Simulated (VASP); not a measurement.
# Rb2Ni3S4 (Fmmm) in VASP: a series of runs

Runs on Rb2Ni3S4. Level: PBEsol. Tasks: single point.

Everything below comes from runs of VASP 6.6.1. Logs are shortened: lines on timing, memory, paths and dates and some standing lists are left out, and cuts for length are marked.

## 1. The cell of the first run

It takes space group Fmmm (No. 69, orthorhombic). Conventional cell: a = 5.827 Å, b = 9.884 Å, c = 13.931 Å, α = 90.00°, β = 90.00°, γ = 90.00°. Rb (site symmetry mm2) has 8 S at 3.37 to 3.75 Å and 6 Ni at 3.61 to 3.64 Å and 3 Rb at 3.90 to 4.37 Å within 4.4 Å. Within 2.9 Å of Ni (site symmetry mmm) lie 4 S at 2.18 Å and 4 Ni at 2.87 Å. Within 3.0 Å of Ni (site symmetry 2/m) lie 4 S at 2.19 Å and 4 Ni at 2.87 to 2.91 Å. Within 2.9 Å of S (site symmetry m) lie 3 Ni at 2.18 to 2.19 Å and 1 S at 2.84 Å.

## 2. Single point, PBEsol (22.29 Å³/atom)

INCAR

```
ALGO = Normal ; EDIFF = 1E-7
ENCUT = 520 ; GGA = PS
ISIF = 2 ; ISMEAR = 0
LASPH = True ; LCHARG = False
LREAL = False ; LWAVE = False
NBANDS = 46 ; NELM = 60
PREC = Accurate ; SIGMA = 0.02
```

KPOINTS

```
k-points
0
Gamma
  6 6 6
```

POSCAR

```
Rb2Ni3S4
1.0
    0.0000000000      4.9418433370      6.9655233868
    2.9137061825      0.0000000000      6.9655233868
    2.9137061825      4.9418433370      0.0000000000
Rb Ni S
2 3 4
Direct
    0.6569909017      0.6569909017      0.3430090983
    0.3430090983      0.3430090983      0.6569909017
    0.0000000000      0.0000000000      0.0000000000
    0.0000000000      0.0000000000      0.5000000000
    0.5000000000      0.5000000000      0.0000000000
    0.0658323359      0.7306043709      0.2693956291
    0.2693956291      0.9341676641      0.0658323359
    0.7306043709      0.0658323359      0.9341676641
    0.9341676641      0.2693956291      0.7306043709
```

Potentials or basis: VASP PAW PBE potentials, release 64 (Rb_sv, Ni, S).

The run is started by

```sh
$ cat potpaw_PBE.64/Rb_sv/POTCAR potpaw_PBE.64/Ni/POTCAR potpaw_PBE.64/S/POTCAR > POTCAR
$ mpirun -np 1 vasp_std > vasp.out
```

OUTCAR:

```text
EDIFF = 1E-7
   ENCUT = 520
   GGA = PS
   ISIF = 2
   ISMEAR = 0
   LASPH = True
   LREAL = False
   NELM = 60
   PREC = Accurate

 ion  position               nearest neighbor table
   1  0.657  0.657  0.343-   7 3.37   9 3.37   7 3.44   7 3.44   9 3.44   9 3.44   5 3.61   4 3.61
                             5 3.61   4 3.61   3 3.64   3 3.64   8 3.75   6 3.75   2 3.90   2 3.90
   2  0.343  0.343  0.657-   6 3.37   8 3.37   6 3.44   6 3.44   8 3.44   8 3.44   4 3.61   5 3.61
                             5 3.61   4 3.61   3 3.64   3 3.64   9 3.75   7 3.75   1 3.90   1 3.90
   3  0.000  0.000  0.000-   6 2.18   7 2.18   8 2.18   9 2.18   4 2.87   4 2.87   5 2.87   5 2.87
                             2 3.64   1 3.64   2 3.64   1 3.64
   4  0.000  0.000  0.500-   7 2.19   8 2.19   6 2.19   9 2.19   3 2.87   3 2.87   5 2.91   5 2.91
                             2 3.61   1 3.61   2 3.61   1 3.61
   5  0.500  0.500  0.000-   7 2.19   8 2.19   6 2.19   9 2.19   3 2.87   3 2.87   4 2.91   4 2.91
                             1 3.61   2 3.61   2 3.61   1 3.61
   6  0.066  0.731  0.269-   3 2.18   4 2.19   5 2.19   2 3.37   2 3.44   2 3.44   1 3.75
   7  0.269  0.934  0.066-   3 2.18   4 2.19   5 2.19   1 3.37   1 3.44   1 3.44   2 3.75
   8  0.731  0.066  0.934-   3 2.18   4 2.19   5 2.19   2 3.37   2 3.44   2 3.44   1 3.75
   9  0.934  0.269  0.731-   3 2.18   4 2.19   5 2.19   1 3.37   1 3.44   1 3.44   2 3.75

  LATTYP: Found a face centered orthorhombic cell.
 ALAT       =     5.8274123650
 B/A-ratio  =     1.6960678351
 C/A-ratio  =     2.3906059673

  Lattice vectors:

 A1 = (   0.0000000000,   4.9418433370,   6.9655233868)
 A2 = (   2.9137061825,   0.0000000000,   6.9655233868)
 A3 = (   2.9137061825,   4.9418433370,   0.0000000000)

Analysis of symmetry for initial positions (statically):
=====================================================================
 Subroutine PRICEL returns:
 Original cell was already a primitive cell.

 Routine SETGRP: Setting up the symmetry group for a
 face centered orthorhombic supercell.

 Subroutine GETGRP returns: Found  8 space group operations
 (whereof  8 operations were pure point group operations)
 out of a pool of  8 trial point group operations.

The static configuration has the point symmetry D_2h.

Analysis of symmetry for dynamics (positions and initial velocities):
=====================================================================
 Subroutine PRICEL returns:
 Original cell was already a primitive cell.

 Routine SETGRP: Setting up the symmetry group for a
 face centered orthorhombic supercell.

 Subroutine GETGRP returns: Found  8 space group operations
 (whereof  8 operations were pure point group operations)
 out of a pool of  8 trial point group operations.

The dynamic configuration has the point symmetry D_2h.

 Subroutine INISYM returns: Found  8 space group operations
 (whereof  8 operations are pure point group operations),
 and found     1 'primitive' translations

----------------------------------------------------------------------------------------

                                     Primitive cell

  volume of cell :     200.5942

  direct lattice vectors                    reciprocal lattice vectors
     0.000000000  4.941843337  6.965523387    -0.171602752  0.101176821  0.071782115
     2.913706182  0.000000000  6.965523387     0.171602752 -0.101176821  0.071782115
     2.913706182  4.941843337  0.000000000     0.171602752  0.101176821 -0.071782115

  length of vectors
     8.540511204  7.550377459  5.736854477     0.211747316  0.211747316  0.211747316

  position of ions in fractional coordinates (direct lattice)
     0.656990902  0.656990902  0.343009098
     0.343009098  0.343009098  0.656990902
     0.000000000  0.000000000  0.000000000
     0.000000000  0.000000000  0.500000000
     0.500000000  0.500000000  0.000000000
     0.065832336  0.730604371  0.269395629
     0.269395629  0.934167664  0.065832336
     0.730604371  0.065832336  0.934167664
     0.934167664  0.269395629  0.730604371

  ion indices of the primitive-cell ions
   primitive index   ion index
                 1           1
                 2           2
                 3           3
                 4           4
                 5           5
                 6           6
                 7           7
                 8           8
                 9           9

----------------------------------------------------------------------------------------

 KPOINTS: k-points

Automatic generation of k-mesh.
 Grid dimensions read from file:
 generate k-points for:    6    6    6

 Generating k-lattice:

  Cartesian coordinates                     Fractional coordinates (reciprocal lattice)
    -0.028600459  0.016862804  0.011963686     0.166666667  0.000000000 -0.000000000
     0.028600459 -0.016862804  0.011963686     0.000000000  0.166666667  0.000000000
     0.028600459  0.016862804 -0.011963686    -0.000000000  0.000000000  0.166666667

  Length of vectors
     0.035291219  0.035291219  0.035291219

  Shift w.r.t. Gamma in fractional coordinates (k-lattice)
     0.000000000  0.000000000  0.000000000

 Subroutine IBZKPT returns following result:
 ===========================================

 Found     46 irreducible k-points:

 Following reciprocal coordinates:
            Coordinates               Weight
  0.000000  0.000000  0.000000      1.000000
  0.166667  0.000000  0.000000      8.000000
  0.333333  0.000000  0.000000      8.000000
  0.500000  0.000000  0.000000      4.000000
  0.166667  0.166667  0.000000      2.000000
  0.333333  0.166667  0.000000      8.000000
[... 16 lines left out ...]
 -0.166667  0.166667  0.166667      8.000000
  0.500000  0.333333  0.166667      4.000000
 [... further k-points ...]
   k-points           NKPTS =     46   k-points in BZ     NKDIM =     46   number of bands    NBANDS=     46
   number of dos      NEDOS =    301   number of ions     NIONS =      9
   total plane-waves  NPLWV = 172032
   dimension x,y,z NGX =    64 NGY =   56 NGZ =   48
   dimension x,y,z NGXF=   128 NGYF=  112 NGZF=   96
   ions per type =               2   3   4
   NGX,Y,Z   is equivalent  to a cutoff of  12.46, 12.33, 13.91 a.u.
   NGXF,Y,Z  is equivalent  to a cutoff of  24.92, 24.66, 27.82 a.u.
 SYSTEM =  unknown system
   PREC   = accura    normal or accurate (medium, high low for compatibility)
   ISTART =      0    job   : 0-new  1-cont  2-samecut
   ICHARG =      2    charge: 1-file 2-atom 10-const
   ISPIN  =      1    spin polarized calculation?
   LNONCOLLINEAR =      F non collinear calculations
   LSORBIT =      F    spin-orbit coupling
   LASPH  =      T    aspherical Exc in radial PAW
   ENCUT  =  520.0 eV  38.22 Ry    6.18 a.u.  15.88 14.04 10.67*2*pi/ulx,y,z
   NELM   =     60;   NELMIN=  2; NELMDL= -5     # of ELM steps
   EDIFF  = 0.1E-06   stopping-criterion for ELM
   LREAL  =      F    real-space projection
   EDIFFG = 0.1E-05   stopping-criterion for IOM
   NSW    =      0    number of steps for IOM
   IBRION =     -1    ionic relax: 0-MD 1-quasi-New 2-CG
   NFREE  =      0    steps in history (QN), initial steepest desc. (CG)
   ISIF   =      2    stress and relaxation
   ISYM   =      2    0-nonsym 1-usesym 2-fastsym
   POTIM  = 0.5000    time-step for ionic-motion
   TEBEG  =    0.0;   TEEND  =   0.0 temperature during run
   PSTRESS=    0.0 pullay stress
   NELECT =      72.0000    total number of electrons
   NUPDOWN=      -1.0000    fix difference up-down
   EMIN   =  10.00;   EMAX   =-10.00  energy-range for DOS
   EFERMI =   0.00;   METHOD = LEGACY
   ISMEAR =     0;   SIGMA  =   0.02  broadening in eV -4-tet -1-fermi 0-gaus
   EFERMI_NEDOS =   21; number of points for ismear=-14 and -15
   IALGO  =     38    algorithm
   IMIX   =      4    mixing-type and parameters
     AMIX     =   0.40;   BMIX     =  1.00
     AMIX_MAG =   1.60;   BMIX_MAG =  1.00
  volume/ion in A,a.u.               =      22.29       150.41
  Fermi-wavevector in a.u.,A,eV,Ry     =   1.163446  2.198594 18.416931  1.353606
  Thomas-Fermi vector in A             =   2.299995
   LORBIT       =      0    0 simple, 1 ext, 2 COOP (PROOUT), +10 PAW based schemes
   GGA     = PS    functional components
   LHFCALC =     F    Hartree Fock is set to
   AEXX    =    0.0000 exact exchange contribution
   IVDW    =     0    specifies the selected vdW correction
   LEPSILON=     F    determine dielectric tensor
   LRPA    =     F    only Hartree local field effects (RPA)
 non-spin polarized calculation
 Gauss-broadening in eV      SIGMA  =   0.02
  energy-cutoff  :      520.00
  volume of cell :      200.59
 maximum number of plane-waves:      5428
   NGX = 31   NGY = 29   NGZ = 21

 number of electron      72.0000013 magnetization

 Free energy of the ion-electron system (eV)
  ---------------------------------------------------
  ext. energy  EPLUGINS =         0.00000000
  ---------------------------------------------------
  free energy    TOTEN  =       -44.85359088 eV

  energy without entropy =      -44.85359088  energy(sigma->0) =      -44.85359088

 E-fermi :   3.7077     XC(G=0):  -9.2829

 val. band max:        3.5692857957   @ k =   0.0000   0.3333   0.3333
 cond. band min:       4.3349914309   @ k =  -0.3333   0.3333  -0.0000
 fundamental gap:      0.7657056353
 Fermi energy:         3.7076870755

 k-point     1 :       0.0000    0.0000    0.0000
  band No.  band energies     occupation
      1     -23.3970      2.00000
      2     -23.3538      2.00000
      3     -10.9064      2.00000
      4      -9.4349      2.00000
      5      -9.2312      2.00000
      6      -8.6751      2.00000
[... 38 lines left out ...]
     45       8.9853      0.00000
     46       9.1964      0.00000

 k-point     2 :       0.1667    0.0000    0.0000
  band No.  band energies     occupation
      1     -23.3939      2.00000
      2     -23.3564      2.00000
      3     -10.8488      2.00000
      4      -9.5452      2.00000
      5      -9.2366      2.00000
      6      -8.7115      2.00000
[... 1070 lines left out ...]
 k-point    24 :       0.5000    0.3333    0.1667
  band No.  band energies     occupation
      1     -23.3930      2.00000
      2     -23.3573      2.00000
      3     -10.8476      2.00000
      4      -9.5539      2.00000
      5      -9.2324      2.00000
      6      -8.6993      2.00000
[... 38 lines left out ...]
     45       8.9703      0.00000
     46       9.1951      0.00000

 [... further k-points ...]
[... 5 lines left out ...]
  --------------------------------------------------------------------------------------
  -------------------------------------------------------------------------------------
  Total       -0.6489228     -0.6159822     -0.5758991      0.0000000      0.0000000      0.0000000
  in kB       -5.1830467     -4.9199451     -4.5997955      0.0000000      0.0000000      0.0000000
  external PRESSURE =      -4.9009291 kB  Pullay stress =       0.0000000 kB

 VOLUME and BASIS-vectors are now :
 -----------------------------------------------------------------------------
  energy-cutoff  :      520.00
  volume of cell :      200.59
      direct lattice vectors                 reciprocal lattice vectors
     0.000000000  4.941843337  6.965523387    -0.171602752  0.101176821  0.071782115
     2.913706182  0.000000000  6.965523387     0.171602752 -0.101176821  0.071782115
     2.913706182  4.941843337  0.000000000     0.171602752  0.101176821 -0.071782115

 POSITION                                       TOTAL-FORCE (eV/Angst)
 -----------------------------------------------------------------------------------
      2.91371      4.94184      9.15257        -0.000000      0.000000     -0.003995
      2.91371      4.94184      4.77848        -0.000000      0.000000      0.003995
      0.00000      0.00000      0.00000        -0.000000     -0.000000     -0.000000
      1.45685      2.47092      0.00000        -0.000000      0.000000     -0.000000
      1.45685      2.47092      6.96552         0.000000      0.000000     -0.000000
      2.91371      1.65664      5.54760        -0.000000     -0.001635     -0.015520
      2.91371      1.65664      8.38345        -0.000000     -0.001635      0.015520
      2.91371      8.22704      5.54760        -0.000000      0.001635     -0.015520
      2.91371      8.22704      8.38345        -0.000000      0.001635      0.015520
 -----------------------------------------------------------------------------------
    total drift:                               -0.000000      0.000000     -0.000000

  FREE ENERGIE OF THE ION-ELECTRON SYSTEM (eV)
  ---------------------------------------------------
  free  energy   TOTEN  =       -44.8535908769 eV

  energy  without entropy=      -44.8535908769  energy(sigma->0) =      -44.85359088
```

Run time: 15 min. Hardware: 1 thread of Intel Xeon 6975P-C (Granite Rapids), shared host; peak memory 0.64 GiB.

Results:

| Item | Value |
| --- | --- |
| Free energy | -44.8536 eV |
| Pressure | -0.5 GPa |
| Largest force | 0.016 eV/Å |
| Band gap on the k mesh | 0.77 eV (least direct gap 0.92 eV) |

Forces on the atoms (eV/Å):
```
Rb   0.000  0.000 -0.004
Rb   0.000  0.000  0.004
Ni   0.000  0.000  0.000
Ni   0.000  0.000  0.000
Ni   0.000  0.000  0.000
S    0.000 -0.002 -0.016
S    0.000 -0.002  0.016
S    0.000  0.002 -0.016
S    0.000  0.002  0.016
```

Levels at points of the mesh, in eV from the valence-band top:
```
           k point  band 34  band 35  band 36  band 37  band 38  band 39
(0.00, 0.00, 0.00)    -0.43    -0.18    -0.16     1.34     1.35     2.22
(0.50, 0.00, 0.00)    -0.27    -0.23    -0.21     1.00     1.13     1.31
(0.50, 0.50, 0.00)    -0.43    -0.22    -0.15     1.36     1.37     2.39
(0.50, 0.00, 0.50)    -0.34    -0.22    -0.16     1.16     1.30     1.38
(0.00, 0.50, 0.50)    -0.34    -0.19    -0.12     0.97     1.05     1.27
```

Caveat: the PAW data sets were made with another functional, which shifts forces and pressure a little.

(Continued in part 2 of 2.)
